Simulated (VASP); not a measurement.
# Mg on the Ga site in GaN, part 7 of 8

Aim: the formation energy and local structure of Mg on the Ga site in GaN. The start is a cell from a database of measured crystal structures.

VASP 6.6.1, plane waves and PAW; the level of theory is named at each step.

So far. Step 7 (Relaxing the atoms): The run ended after 5 ionic steps, 0.020 eV below its first step, once the forces on the free atoms met EDIFFG = -0.03. Step 7 (Relaxing the atoms): Energy at zero smearing: -17.01643 eV.

The database entry behind the starting cell differs from later determinations by our own check (about 0.3 % short, ideal inner coordinate), so it need not match the best structure at ambient conditions.

## 8. Relaxing the defect, spin collinear, charge 0 (continued)

Level of this step: PBEsol, spin-polarised, with small moments to start from; plane waves and PAW (Mg, Ga, N) (VASP).

Valence density in the ac plane at fractional y = 0.067, through the centre, with atoms of Mg and Ga and N within 0.45 Å of it. It is the smooth field of the valence electrons, not physical close to the nuclei.

Ten even steps from '0' (0.0 e/Å³) to '9' (3.4 e/Å³), each cell a mean:
```
000013798410000138984100001489731000125996210001269952
000002465310000025652100001356420000013664100000146631
000000111000000001110000000011100000000110000000011100
000000000000000000000000000000000000000000000000000000
011100000001111000000011110000000111100000001111000000
000000000000000000000000000000000000000000000000000000
000000000000000000000000000000000000000000000000000000
000001122100000011221000000122110000001221000000112210
100013798410000148984100001489731000025996210001269952
000002465310000025652100001356420000013664100000146631
000000111000000001110000000011100000000110000000001100
000000000000000000000000000000000000000000000000000000
011100000000111000000011110000000111100000001111000000
000000000000000000000000000000000000000000000000000000
000000000000000000000000000000000000000000000000000000
000001232100000012221000000122110000001221100000112210
000013798410000137984100001489731000025996210001269952
000001465210000025652100001356420000013664100000146631
000000000000000001110000000011100000000110000000001100
000000000000000000000000000000000000000000000000000000
011000000000011000000011110000000111100000001110000000
000000000000000000000000000000000000000000000000000000
000000000000000000000000000000000000000000000000000000
000001121100000011211000000112110000001121000000012110
```
Columns run along a (16.1 Å), rows up along c (15.7 Å). Atoms in or near the plane, at fractional coordinates: Mg at (0.13, 0.17), Ga at (0.13, 0.50), Ga at (0.13, 0.83), Ga at (0.33, 0.17), Ga at (0.33, 0.50), Ga at (0.33, 0.83), Ga at (0.53, 0.17), Ga at (0.53, 0.50), Ga at (0.53, 0.83), Ga at (0.73, 0.17), Ga at (0.73, 0.50), Ga at (0.73, 0.83), Ga at (0.93, 0.17), Ga at (0.93, 0.50) and more.

The run ended after 32 ionic steps, 0.753 eV below its first step, once the forces on the free atoms met EDIFFG = -0.03.

The 4 first neighbours (N) lie 1.97 Å from the site in the perfect crystal and 2.04 Å on average from the atom on it after the relaxation (+3.8 %).

Levels at the Fermi energy are partly filled: the carrier is shared among close levels or spread over a band.

## 9. Relaxing the defect, charge -1

This step: PBEsol; plane waves and PAW (Mg, Ga, N) (VASP 6.6.1).

This cell carries charge -1, set by NELECT and balanced by a uniform background.

Contents of INCAR:

```
SYSTEM = MgGa149N150
PREC = Normal
ENCUT = 400
EDIFF = 1E-05
NELM = 120
ISMEAR = 0
SIGMA = 0.05
LREAL = Auto
ALGO = Fast
GGA = PS
NELECT = 1200
NBANDS = 810
LORBIT = 11
LWAVE = True
LCHARG = .FALSE.
IBRION = 2
NSW = 50
ISIF = 2
EDIFFG = -0.03
POTIM = 0.4
MAXMIX = 40
ISYM = 0
```

Contents of POSCAR:

```
MgGa149N150
1.0
   16.0871837305      0.0000000000      0.0000000000
   -8.0435918650     13.9319097855      0.0000000000
    0.0000000000      0.0000000000     15.7045823292
Mg Ga N
1 149 150
Direct
    0.1348624000      0.0684358800      0.1670193000
    0.1333333300      0.0666666700      0.4997214100
[... 1 atom line left out ...]
    0.1339124400      0.2667278700      0.1674324500
[... 8 atom lines left out ...]
    0.1306003700      0.8631178200      0.1667079800
[... 2 atom lines left out ...]
    0.3335497100      0.0667433000      0.1654209200
[... 2 atom lines left out ...]
    0.3338188700      0.2643587500      0.1681349600
[... 41 atom lines left out ...]
    0.9344262700      0.0670137000      0.1646072800
[... 11 atom lines left out ...]
    0.9322938000      0.8662211600      0.1657505700
[... 2 atom lines left out ...]
    0.0643233700      0.1306104600      0.3340457600
[... 1 atom line left out ...]
    0.0669866100      0.1324717500      0.9958640700
[... 9 atom lines left out ...]
    0.0659271800      0.9295427600      0.3310855100
[... 1 atom line left out ...]
    0.0675320000      0.9352686200      0.9979739100
    0.2658581800      0.1340507800      0.3283601300
[... 1 atom line left out ...]
    0.2682296400      0.1332475600      0.9963222200
    0.2666666700      0.3333333300      0.3330547400
[... 1 atom line left out ...]
    0.2666666700      0.3333333300      0.9997214100
[... 6 atom lines left out ...]
    0.2666666700      0.9333333300      0.3330547400
[... 1 atom line left out ...]
    0.2666666700      0.9333333300      0.9997214100
[... 42 atom lines left out ...]
    0.8666666700      0.9333333300      0.3330547400
[... 1 atom line left out ...]
    0.8666666700      0.9333333300      0.9997214100
    0.1347338300      0.0660628500      0.2920179000
[... 1 atom line left out ...]
    0.1356747700      0.0706199700      0.9587113200
    0.1333333300      0.2666666700      0.2919452600
[... 1 atom line left out ...]
    0.1333333300      0.2666666700      0.9586119200
[... 6 atom lines left out ...]
    0.1333333300      0.8666666700      0.2919452600
[... 1 atom line left out ...]
    0.1333333300      0.8666666700      0.9586119200
    0.3333333300      0.0666666700      0.2919452600
[... 1 atom line left out ...]
    0.3333333300      0.0666666700      0.9586119200
    0.3333333300      0.2666666700      0.2919452600
[... 1 atom line left out ...]
    0.3333333300      0.2666666700      0.9586119200
[... 39 atom lines left out ...]
    0.9333333300      0.0666666700      0.2919452600
[... 1 atom line left out ...]
    0.9333333300      0.0666666700      0.9586119200
[... 9 atom lines left out ...]
    0.9333333300      0.8666666700      0.2919452600
[... 1 atom line left out ...]
    0.9333333300      0.8666666700      0.9586119200
    0.0666359200      0.1322019500      0.1269368400
    0.0666666700      0.1333333300      0.4586119200
[... 1 atom line left out ...]
    0.0666666700      0.3333333300      0.1252785900
[... 8 atom lines left out ...]
    0.0714862700      0.9366940100      0.1258018700
    0.0666666700      0.9333333300      0.4586119200
[... 1 atom line left out ...]
    0.2703047600      0.1370647100      0.1245368000
    0.2666666700      0.1333333300      0.4586119200
[... 1 atom line left out ...]
    0.2666666700      0.3333333300      0.1252785900
[... 8 atom lines left out ...]
    0.2666666700      0.9333333300      0.1252785900
[... 32 atom lines left out ...]
    0.8666666700      0.1333333300      0.1252785900
[... 8 atom lines left out ...]
    0.8666666700      0.7333333300      0.1252785900
[... 2 atom lines left out ...]
    0.8666666700      0.9333333300      0.1252785900
[... 1 atom line left out ...]
    0.8666666700      0.9333333300      0.7919452600
```

Contents of KPOINTS:

```
Automatic mesh
0
Gamma
1 1 1
0 0 0
```

Potentials, in the order of the species: Mg, Ga and N (PBE family, release 64).

The run is started by

```sh
> export OMP_NUM_THREADS=5
> mpirun -np 1 vasp_gam
```

Output:

```text
[... set-up lines as in an earlier step ...]
 entering main loop
       N       E                     dE             d eps       ncg     rms          rms(c)
DAV:   1     0.810698341620E+04    0.81070E+04   -0.53748E+05  1628   0.115E+03
DAV:   2    -0.126119114479E+04   -0.93682E+04   -0.88430E+04  2022   0.281E+02
DAV:   3    -0.220371013506E+04   -0.94252E+03   -0.92923E+03  2008   0.927E+01
DAV:   4    -0.223117655173E+04   -0.27466E+02   -0.27267E+02  2104   0.163E+01
DAV:   5    -0.223192440971E+04   -0.74786E+00   -0.74633E+00  2096   0.245E+00BRMIX: very serious problems
 the old and the new charge density differ
 old charge density:  1199.00000 new 1199.99988
    0.107E+02
RMM:   6    -0.195061799408E+04    0.28131E+03   -0.10247E+03  1620   0.251E+01    0.446E+01
RMM:   7    -0.195736368995E+04   -0.67457E+01   -0.19033E+02  1620   0.110E+01    0.256E+01
RMM:   8    -0.195287643176E+04    0.44873E+01   -0.17027E+01  1620   0.405E+00    0.463E+00
RMM:   9    -0.195283994272E+04    0.36489E-01   -0.43645E+00  1798   0.150E+00    0.186E+00
RMM:  10    -0.195287668396E+04   -0.36741E-01   -0.85150E-01  1700   0.751E-01    0.109E+00
RMM:  11    -0.195288405703E+04   -0.73731E-02   -0.95923E-02  1631   0.306E-01    0.415E-01
RMM:  12    -0.195288791852E+04   -0.38615E-02   -0.41800E-02  1837   0.155E-01    0.744E-02
RMM:  13    -0.195288833524E+04   -0.41672E-03   -0.55395E-03  1737   0.615E-02    0.479E-02
RMM:  14    -0.195288844662E+04   -0.11138E-03   -0.10959E-03  1785   0.257E-02    0.212E-02
RMM:  15    -0.195288846681E+04   -0.20193E-04   -0.21586E-04  1553   0.114E-02    0.133E-02
RMM:  16    -0.195288847081E+04   -0.39918E-05   -0.53911E-05  1177   0.515E-03
   1 F= -.19528885E+04 E0= -.19528885E+04  d E =-.195289E+04
 curvature:   0.00 expect dE= 0.000E+00 dE for cont linesearch  0.000E+00
 trial: gam= 0.00000 g(F)=  0.192E+01 g(S)=  0.000E+00 ort = 0.000E+00 (trialstep = 0.100E+01)
 search vector abs. value=  0.192E+01
 bond charge predicted
       N       E                     dE             d eps       ncg     rms          rms(c)
DAV:   1    -0.195353305979E+04   -0.64459E+00   -0.14611E+02  1752   0.119E+01    0.271E+00
RMM:   2    -0.195362197579E+04   -0.88916E-01   -0.26729E+00  1620   0.155E+00    0.150E+00
RMM:   3    -0.195358349369E+04    0.38482E-01   -0.33786E-01  1623   0.545E-01    0.828E-01
RMM:   4    -0.195356250905E+04    0.20985E-01   -0.11556E-01  1624   0.273E-01    0.410E-01
RMM:   5    -0.195356412286E+04   -0.16138E-02   -0.52231E-02  1778   0.160E-01    0.184E-01
RMM:   6    -0.195356374388E+04    0.37898E-03   -0.72832E-03  1643   0.744E-02    0.757E-02
RMM:   7    -0.195356395464E+04   -0.21076E-03   -0.27612E-03  1676   0.413E-02    0.532E-02
RMM:   8    -0.195356390969E+04    0.44940E-04   -0.50113E-04  1623   0.213E-02    0.941E-03
RMM:   9    -0.195356393231E+04   -0.22617E-04   -0.20744E-04  1780   0.106E-02    0.140E-02
RMM:  10    -0.195356392860E+04    0.37121E-05   -0.44425E-05  1303   0.583E-03
   2 F= -.19535639E+04 E0= -.19535639E+04  d E =-.675458E+00
[... from here on, the cycles between the ionic steps are left out ...]
   3 F= -.19536334E+04 E0= -.19536334E+04  d E =-.744900E+00
   4 F= -.19537069E+04 E0= -.19537069E+04  d E =-.735563E-01
   5 F= -.19537073E+04 E0= -.19537073E+04  d E =-.739101E-01
   6 F= -.19537256E+04 E0= -.19537256E+04  d E =-.182742E-01
   7 F= -.19537281E+04 E0= -.19537281E+04  d E =-.208584E-01
   8 F= -.19537359E+04 E0= -.19537359E+04  d E =-.780906E-02
   9 F= -.19537361E+04 E0= -.19537361E+04  d E =-.791062E-02
  10 F= -.19537386E+04 E0= -.19537386E+04  d E =-.258201E-02
  11 F= -.19537387E+04 E0= -.19537387E+04  d E =-.262305E-02
  12 F= -.19537399E+04 E0= -.19537399E+04  d E =-.121374E-02
  13 F= -.19537399E+04 E0= -.19537399E+04  d E =-.124979E-02
  14 F= -.19537403E+04 E0= -.19537403E+04  d E =-.356050E-03
  15 F= -.19537404E+04 E0= -.19537404E+04  d E =-.490038E-03
  16 F= -.19537405E+04 E0= -.19537405E+04  d E =-.125679E-03
  17 F= -.19537407E+04 E0= -.19537407E+04  d E =-.298300E-03
  18 F= -.19537409E+04 E0= -.19537409E+04  d E =-.156472E-03
 trial-energy change:   -0.000156  1 .order   -0.000214   -0.000691    0.000263
 step:   0.5530(harm=  0.6247)  dis= 0.00046  next Energy= -1953.740918 (dE=-0.206E-03)
 bond charge predicted
       N       E                     dE             d eps       ncg     rms          rms(c)
DAV:   1    -0.195374090481E+04   -0.32842E-04   -0.86065E-03  1720   0.108E-01    0.195E-02
RMM:   2    -0.195374091383E+04   -0.90245E-05   -0.13722E-04  1620   0.120E-02    0.512E-03
RMM:   3    -0.195374091612E+04   -0.22913E-05   -0.19182E-05  1048   0.423E-03
  19 F= -.19537409E+04 E0= -.19537409E+04  d E =-.204632E-03
 curvature:  -0.49 expect dE=-0.312E-03 dE for cont linesearch -0.625E-06
 trial: gam= 0.67507 g(F)=  0.642E-03 g(S)=  0.000E+00 ort = 0.420E-04 (trialstep = 0.801E+00)
 search vector abs. value=  0.132E-02
 reached required accuracy - stopping structural energy minimisation
 writing wavefunctions
```

Wall time 13 min (1 × NVIDIA H100 80GB HBM3, 81559 MiB with 1 MPI rank of AMD EPYC 7R13 (Zen 3), card shared with another run, shared host); peak memory 2.7 GiB.

[end of part 7 of 8]

[Lines on the potential files, build, host, timing and source positions are cut from VASP's logs without a mark.]

[Logs are printed without paths, hosts, clocks, repeated set-up lines and the standing remarks that a program may print on its own settings, such as how far it seeks lower states.]

[Hosts, paths, dates, database ids (printed as entryN), source tags and the programs' standing remarks are cut or masked in the printed files.]

[In band tables of VASP the shares of atoms and orbitals are scaled to a sum of 1 inside the atoms' spheres.]

[Runs that stopped without an error message from VASP are left out.]
